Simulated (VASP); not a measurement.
# NaWO3 (P4/mmm) in VASP: further runs, part 2 of 3

VASP 6.6.1. Earlier steps stand in the parts before.

## (3) Single point, PBEsol (strain +0.0150 x Voigt [0, 1, 0, 0, 0, 0])

Contents of INCAR:

```
SYSTEM = NaWO3
  PREC = Accurate
  ENCUT = 520
  EDIFF = 1E-6
  ISMEAR = 0
  SIGMA = 0.15
  LREAL = .FALSE.
  LASPH = .TRUE.
  NELM = 100
  ALGO = Normal
  ISIF = 2
  LWAVE = .FALSE.
  LCHARG = .FALSE.
  GGA = PS
  NBANDS = 28
```

Contents of KPOINTS:

```
Automatic mesh
0
G
  12 12 12
  0 0 0
```

Contents of POSCAR:

```
NaWO3
1.0
    3.8500000000      0.0000000000      0.0000000000
    0.0000000000      3.9077500000      0.0000000000
    0.0000000000      0.0000000000      3.8500000000
Na W O
1 1 3
Direct
    0.0000000000      0.0000000000      0.0000000000
    0.5000000000      0.5000000000      0.5000000000
    0.5000000000      0.5000000000      0.0000000000
    0.0000000000      0.5000000000      0.5000000000
    0.5000000000      0.0000000000      0.5000000000
```

Potentials or basis: VASP PAW PBE potentials, release 64 (Na_pv, W_sv, O).

The run is started by

```sh
$ cat potpaw_PBE.64/Na_pv/POTCAR potpaw_PBE.64/W_sv/POTCAR potpaw_PBE.64/O/POTCAR > POTCAR
$ mpirun -np 1 vasp_std > vasp.out
```

OUTCAR:

```text
SYSTEM = NaWO3
   PREC = Accurate
   ENCUT = 520
   EDIFF = 1E-6
   ISMEAR = 0
   LREAL = .FALSE.
   LASPH = .TRUE.
   NELM = 100
   ISIF = 2
   GGA = PS

 ion  position               nearest neighbor table
   1  0.000  0.000  0.000-
   2  0.500  0.500  0.500-   3 1.93   4 1.93   3 1.93   4 1.93   5 1.95   5 1.95
   3  0.500  0.500  0.000-   2 1.93   2 1.93
   4  0.000  0.500  0.500-   2 1.93   2 1.93
   5  0.500  0.000  0.500-   2 1.95   2 1.95

  LATTYP: Found a simple tetragonal cell.
[... 947 lines left out ...]
  --------------------------------------------------------------------------------------
  -------------------------------------------------------------------------------------
  Total        1.7156924     -0.6251513      1.7156924      0.0000000      0.0000000      0.0000000
  in kB       47.4571650    -17.2920890     47.4571650      0.0000000      0.0000000      0.0000000
  external PRESSURE =      25.8740804 kB  Pullay stress =       0.0000000 kB

 VOLUME and BASIS-vectors are now :
 -----------------------------------------------------------------------------
  energy-cutoff  :      520.00
  volume of cell :       57.92
      direct lattice vectors                 reciprocal lattice vectors
     3.850000000  0.000000000  0.000000000     0.259740260  0.000000000  0.000000000
     0.000000000  3.907750000  0.000000000     0.000000000  0.255901734  0.000000000
     0.000000000  0.000000000  3.850000000     0.000000000  0.000000000  0.259740260

 POSITION                                       TOTAL-FORCE (eV/Angst)
 -----------------------------------------------------------------------------------
      0.00000      0.00000      0.00000         0.000000      0.000000      0.000000
      1.92500      1.95388      1.92500         0.000000      0.000000      0.000000
      1.92500      1.95388      0.00000         0.000000      0.000000      0.000000
      0.00000      1.95388      1.92500         0.000000      0.000000      0.000000
      1.92500      0.00000      1.92500         0.000000      0.000000      0.000000
 -----------------------------------------------------------------------------------
    total drift:                                0.000000      0.000000     -0.000000

  FREE ENERGIE OF THE ION-ELECTRON SYSTEM (eV)
  ---------------------------------------------------
  free  energy   TOTEN  =       -41.6269381726 eV

  energy  without entropy=      -41.6181938860  energy(sigma->0) =      -41.62256603
```

OSZICAR:

```text
N       E                     dE             d eps       ncg     rms          rms(c)
DAV:   1     0.428941194090E+03    0.42894E+03   -0.21769E+04 11760   0.161E+03
DAV:   2    -0.127929959772E+02   -0.44173E+03   -0.42469E+03 12000   0.473E+02
DAV:   3    -0.476053439006E+02   -0.34812E+02   -0.34324E+02 12876   0.132E+02
DAV:   4    -0.483263913323E+02   -0.72105E+00   -0.71781E+00 12912   0.201E+01
DAV:   5    -0.483361118741E+02   -0.97205E-02   -0.97178E-02 12824   0.249E+00    0.439E+01
DAV:   6    -0.418978385285E+02    0.64383E+01   -0.23425E+01 12748   0.419E+01    0.127E+01
DAV:   7    -0.417048141789E+02    0.19302E+00   -0.15338E+00 12352   0.889E+00    0.112E+01
DAV:   8    -0.416524494069E+02    0.52365E-01   -0.30827E-01 12720   0.543E+00    0.497E+00
DAV:   9    -0.416311812599E+02    0.21268E-01   -0.24374E-02 12132   0.147E+00    0.162E+00
DAV:  10    -0.416270788149E+02    0.41024E-02   -0.20180E-02 12564   0.110E+00    0.267E-01
DAV:  11    -0.416269773449E+02    0.10147E-03   -0.83416E-04 12860   0.219E-01    0.123E-01
DAV:  12    -0.416269462752E+02    0.31070E-04   -0.98124E-05 12544   0.891E-02    0.100E-01
DAV:  13    -0.416269383209E+02    0.79543E-05   -0.34764E-05 13244   0.527E-02    0.166E-02
DAV:  14    -0.416269381726E+02    0.14831E-06   -0.28960E-06 11696   0.141E-02
   1 F= -.41626938E+02 E0= -.41622566E+02  d E =-.874429E-02
```

stdout:

```text
POSCAR found type information on POSCAR NaW O
 POSCAR found :  3 types and       5 ions
 scaLAPACK will be used
 -----------------------------------------------------------------------------
|                                                                             |
|                                                                             |
|     You enforced a specific xc type in the INCAR file but a different       |
|     I HOPE YOU KNOW WHAT YOU ARE DOING!                                     |
|                                                                             |
 -----------------------------------------------------------------------------

 LDA part: xc-table for (Slater+PW92), standard interpolation
 POSCAR, INCAR and KPOINTS ok, starting setup
 FFT: planning ... GRIDC
 FFT: planning ... GRID_SOFT
 FFT: planning ... GRID
 WAVECAR not read
 entering main loop
```

Wall time 2.2 min (1 thread of Intel Xeon 6975P-C (Granite Rapids), shared host); peak memory 0.38 GiB.

What came out:

| Quantity | Value |
| --- | --- |
| Free energy | -41.6269 eV |
| Pressure | 2.6 GPa |
| Band gap on the k mesh | zero (an odd number of electrons rules out a gap without spin polarisation) |

Stress tensor (GPa, compression positive):
```
 4.75  0.00  0.00
 0.00 -1.73  0.00
 0.00  0.00  4.75
```

Caveat: the cell differs from its parent crystal (strain +0.0150 x Voigt [0, 1, 0, 0, 0, 0]); the stress differs along the axes, from -2 to 5 GPa; the PAW data sets were made with another functional, which shifts forces and pressure a little; spin-orbit coupling is left out, which moves the levels of the heavy elements; an odd number of electrons without spin polarisation forces a metal; a magnetic or distorted state may lie lower.

## (4) Single point, PBEsol (strain +0.0175 x Voigt [0, 1, 0, 0, 0, 0])

Contents of INCAR:

```
PREC = Accurate ; ENCUT = 520
EDIFF = 1E-6 ; ISMEAR = 0
SIGMA = 0.15 ; LREAL = F
LASPH = T ; NELM = 80
ALGO = Normal ; ISIF = 2
LWAVE = F ; LCHARG = T
GGA = PS ; LELF = T
LVHAR = T ; NBANDS = 28
```

Contents of KPOINTS:

```
Automatic mesh
0
Gamma
  12 12 12
```

POSCAR: that of step 3 with these lines changed.

```diff
@@ -3,3 +3,3 @@
     3.8500000000      0.0000000000      0.0000000000
-    0.0000000000      3.9077500000      0.0000000000
+    0.0000000000      3.9173750000      0.0000000000
     0.0000000000      0.0000000000      3.8500000000
```

Potentials or basis: VASP PAW PBE potentials, release 64 (Na_pv, W_sv, O).

The run is started by

```sh
$ cat potpaw_PBE.64/Na_pv/POTCAR potpaw_PBE.64/W_sv/POTCAR potpaw_PBE.64/O/POTCAR > POTCAR
$ mpirun -np 1 vasp_std > vasp.out
```

OUTCAR:

```text
PREC = Accurate
   ENCUT = 520
   EDIFF = 1E-6
   ISMEAR = 0
   LREAL = F
   LASPH = T
   NELM = 80
   ISIF = 2
   GGA = PS

 ion  position               nearest neighbor table
   1  0.000  0.000  0.000-
   2  0.500  0.500  0.500-   3 1.93   4 1.93   3 1.93   4 1.93   5 1.96   5 1.96
   3  0.500  0.500  0.000-   2 1.93   2 1.93
   4  0.000  0.500  0.500-   2 1.93   2 1.93
   5  0.500  0.000  0.500-   2 1.96   2 1.96

  LATTYP: Found a simple tetragonal cell.
 ALAT       =     3.8500000000
 C/A-ratio  =     1.0175000000

  Lattice vectors:

 A1 = (  -3.8500000000,   0.0000000000,   0.0000000000)
 A2 = (   0.0000000000,   0.0000000000,   3.8500000000)
 A3 = (   0.0000000000,   3.9173750000,   0.0000000000)

Analysis of symmetry for initial positions (statically):
=====================================================================
 Subroutine PRICEL returns:
 Original cell was already a primitive cell.

 Routine SETGRP: Setting up the symmetry group for a
 simple tetragonal supercell.

 Subroutine GETGRP returns: Found 16 space group operations
 (whereof 16 operations were pure point group operations)
 out of a pool of 16 trial point group operations.

The static configuration has the point symmetry D_4h.

Analysis of symmetry for dynamics (positions and initial velocities):
=====================================================================
 Subroutine PRICEL returns:
 Original cell was already a primitive cell.

 Routine SETGRP: Setting up the symmetry group for a
 simple tetragonal supercell.

 Subroutine GETGRP returns: Found 16 space group operations
 (whereof 16 operations were pure point group operations)
 out of a pool of 16 trial point group operations.
[... 122 lines left out ...]
   ISMEAR =     0;   SIGMA  =   0.15  broadening in eV -4-tet -1-fermi 0-gaus
   EFERMI_NEDOS =   21; number of points for ismear=-14 and -15
   IALGO  =     38    algorithm
   IMIX   =      4    mixing-type and parameters
     AMIX     =   0.40;   BMIX     =  1.00
     AMIX_MAG =   1.60;   BMIX_MAG =  1.00
  volume/ion in A,a.u.               =      11.61        78.37
  Fermi-wavevector in a.u.,A,eV,Ry     =   1.433697  2.709295 27.966615  2.055488
  Thomas-Fermi vector in A             =   2.553187
   LORBIT       =      0    0 simple, 1 ext, 2 COOP (PROOUT), +10 PAW based schemes
   GGA     = PS    functional components
   LHFCALC =     F    Hartree Fock is set to
   AEXX    =    0.0000 exact exchange contribution
   IVDW    =     0    specifies the selected vdW correction
   LEPSILON=     F    determine dielectric tensor
   LRPA    =     F    only Hartree local field effects (RPA)
 non-spin polarized calculation
 Gauss-broadening in eV      SIGMA  =   0.15
  energy-cutoff  :      520.00
  volume of cell :       58.07
 maximum number of plane-waves:      1582
 NGX is ok and might be reduce to    30
   NGX = 15   NGY = 15   NGZ = 15

 number of electron      39.0000032 magnetization

 Free energy of the ion-electron system (eV)
  ---------------------------------------------------
  ext. energy  EPLUGINS =         0.00000000
  ---------------------------------------------------
  free energy    TOTEN  =       -41.62505557 eV

  energy without entropy =      -41.61614792  energy(sigma->0) =      -41.62060175

 E-fermi :   6.0554     XC(G=0): -11.0250

 val. band max:        6.0423657071   @ k =   0.1667   0.3333   0.1667
 cond. band min:       6.0624342401   @ k =   0.1667   0.4167   0.1667
 fundamental gap:      0.0200685330
 Fermi energy:         6.0553647565

 k-point     1 :       0.0000    0.0000    0.0000
  band No.  band energies     occupation
      1     -70.1322      2.00000
      2     -34.4279      2.00000
      3     -34.4279      2.00000
      4     -34.3869      2.00000
      5     -18.4088      2.00000
      6     -18.4022      2.00000
[... 733 lines left out ...]
     27      14.9895      0.00000
     28      16.9198      0.00000

 [... further k-points ...]

------------------------ aborting loop because EDIFF is reached ----------------------------------------

  FORCE on cell =-STRESS in cart. coord.  units (eV):
  Direction    XX          YY          ZZ          XY          YZ          ZX
  --------------------------------------------------------------------------------------
  -------------------------------------------------------------------------------------
  Total        1.6406881     -1.0537000      1.6406881     -0.0000000      0.0000000      0.0000000
  in kB       45.2709912    -29.0744137     45.2709912     -0.0000000      0.0000000      0.0000000
  external PRESSURE =      20.4891896 kB  Pullay stress =       0.0000000 kB

 VOLUME and BASIS-vectors are now :
 -----------------------------------------------------------------------------
  energy-cutoff  :      520.00
  volume of cell :       58.07
      direct lattice vectors                 reciprocal lattice vectors
     3.850000000  0.000000000  0.000000000     0.259740260  0.000000000  0.000000000
     0.000000000  3.917375000  0.000000000     0.000000000  0.255272983  0.000000000
     0.000000000  0.000000000  3.850000000     0.000000000  0.000000000  0.259740260

 POSITION                                       TOTAL-FORCE (eV/Angst)
 -----------------------------------------------------------------------------------
      0.00000      0.00000      0.00000         0.000000      0.000000      0.000000
      1.92500      1.95869      1.92500         0.000000      0.000000      0.000000
      1.92500      1.95869      0.00000         0.000000      0.000000      0.000000
      0.00000      1.95869      1.92500         0.000000      0.000000      0.000000
      1.92500      0.00000      1.92500         0.000000      0.000000      0.000000
 -----------------------------------------------------------------------------------
    total drift:                                0.000000      0.000000     -0.000000

  FREE ENERGIE OF THE ION-ELECTRON SYSTEM (eV)
  ---------------------------------------------------
  free  energy   TOTEN  =       -41.6250555721 eV

  energy  without entropy=      -41.6161479195  energy(sigma->0) =      -41.62060175
```

OSZICAR:

```text
N       E                     dE             d eps       ncg     rms          rms(c)
DAV:   1     0.431187421350E+03    0.43119E+03   -0.21766E+04 11760   0.160E+03
DAV:   2    -0.119310998453E+02   -0.44312E+03   -0.42597E+03 11880   0.473E+02
DAV:   3    -0.475917860014E+02   -0.35661E+02   -0.35119E+02 13040   0.133E+02
DAV:   4    -0.483323131379E+02   -0.74053E+00   -0.73709E+00 12780   0.204E+01
DAV:   5    -0.483424868441E+02   -0.10174E-01   -0.10171E-01 12976   0.254E+00    0.437E+01
DAV:   6    -0.418978775756E+02    0.64446E+01   -0.23492E+01 12800   0.418E+01    0.126E+01
DAV:   7    -0.417034819974E+02    0.19440E+00   -0.15644E+00 12356   0.893E+00    0.112E+01
DAV:   8    -0.416512966190E+02    0.52185E-01   -0.31474E-01 12644   0.548E+00    0.499E+00
DAV:   9    -0.416293018838E+02    0.21995E-01   -0.25335E-02 12080   0.150E+00    0.161E+00
DAV:  10    -0.416252223253E+02    0.40796E-02   -0.20840E-02 12472   0.112E+00    0.312E-01
DAV:  11    -0.416250914740E+02    0.13085E-03   -0.89122E-04 12828   0.225E-01    0.116E-01
DAV:  12    -0.416250668579E+02    0.24616E-04   -0.91500E-05 12680   0.816E-02    0.109E-01
DAV:  13    -0.416250558279E+02    0.11030E-04   -0.39781E-05 12756   0.596E-02    0.168E-02
DAV:  14    -0.416250555721E+02    0.25582E-06   -0.38476E-06 12044   0.163E-02
   1 F= -.41625056E+02 E0= -.41620602E+02  d E =-.890765E-02
```

It took 2.6 min on 1 thread of Intel Xeon 6975P-C (Granite Rapids), shared host; peak memory 0.38 GiB.

Results:

| Property | Result |
| --- | --- |
| Free energy | -41.6251 eV |
| Pressure | 2.0 GPa |
| Band gap on the k mesh | zero (an odd number of electrons rules out a gap without spin polarisation) |

Caveat: the cell differs from its parent crystal (strain +0.0175 x Voigt [0, 1, 0, 0, 0, 0]); the stress differs along the axes, from -3 to 5 GPa; the PAW data sets were made with another functional, which shifts forces and pressure a little; spin-orbit coupling is left out, which moves the levels of the heavy elements; an odd number of electrons without spin polarisation forces a metal; a magnetic or distorted state may lie lower.

(Continued in part 3 of 3.)

The gap in the log of VASP goes by the Fermi energy; the results here count the filled bands.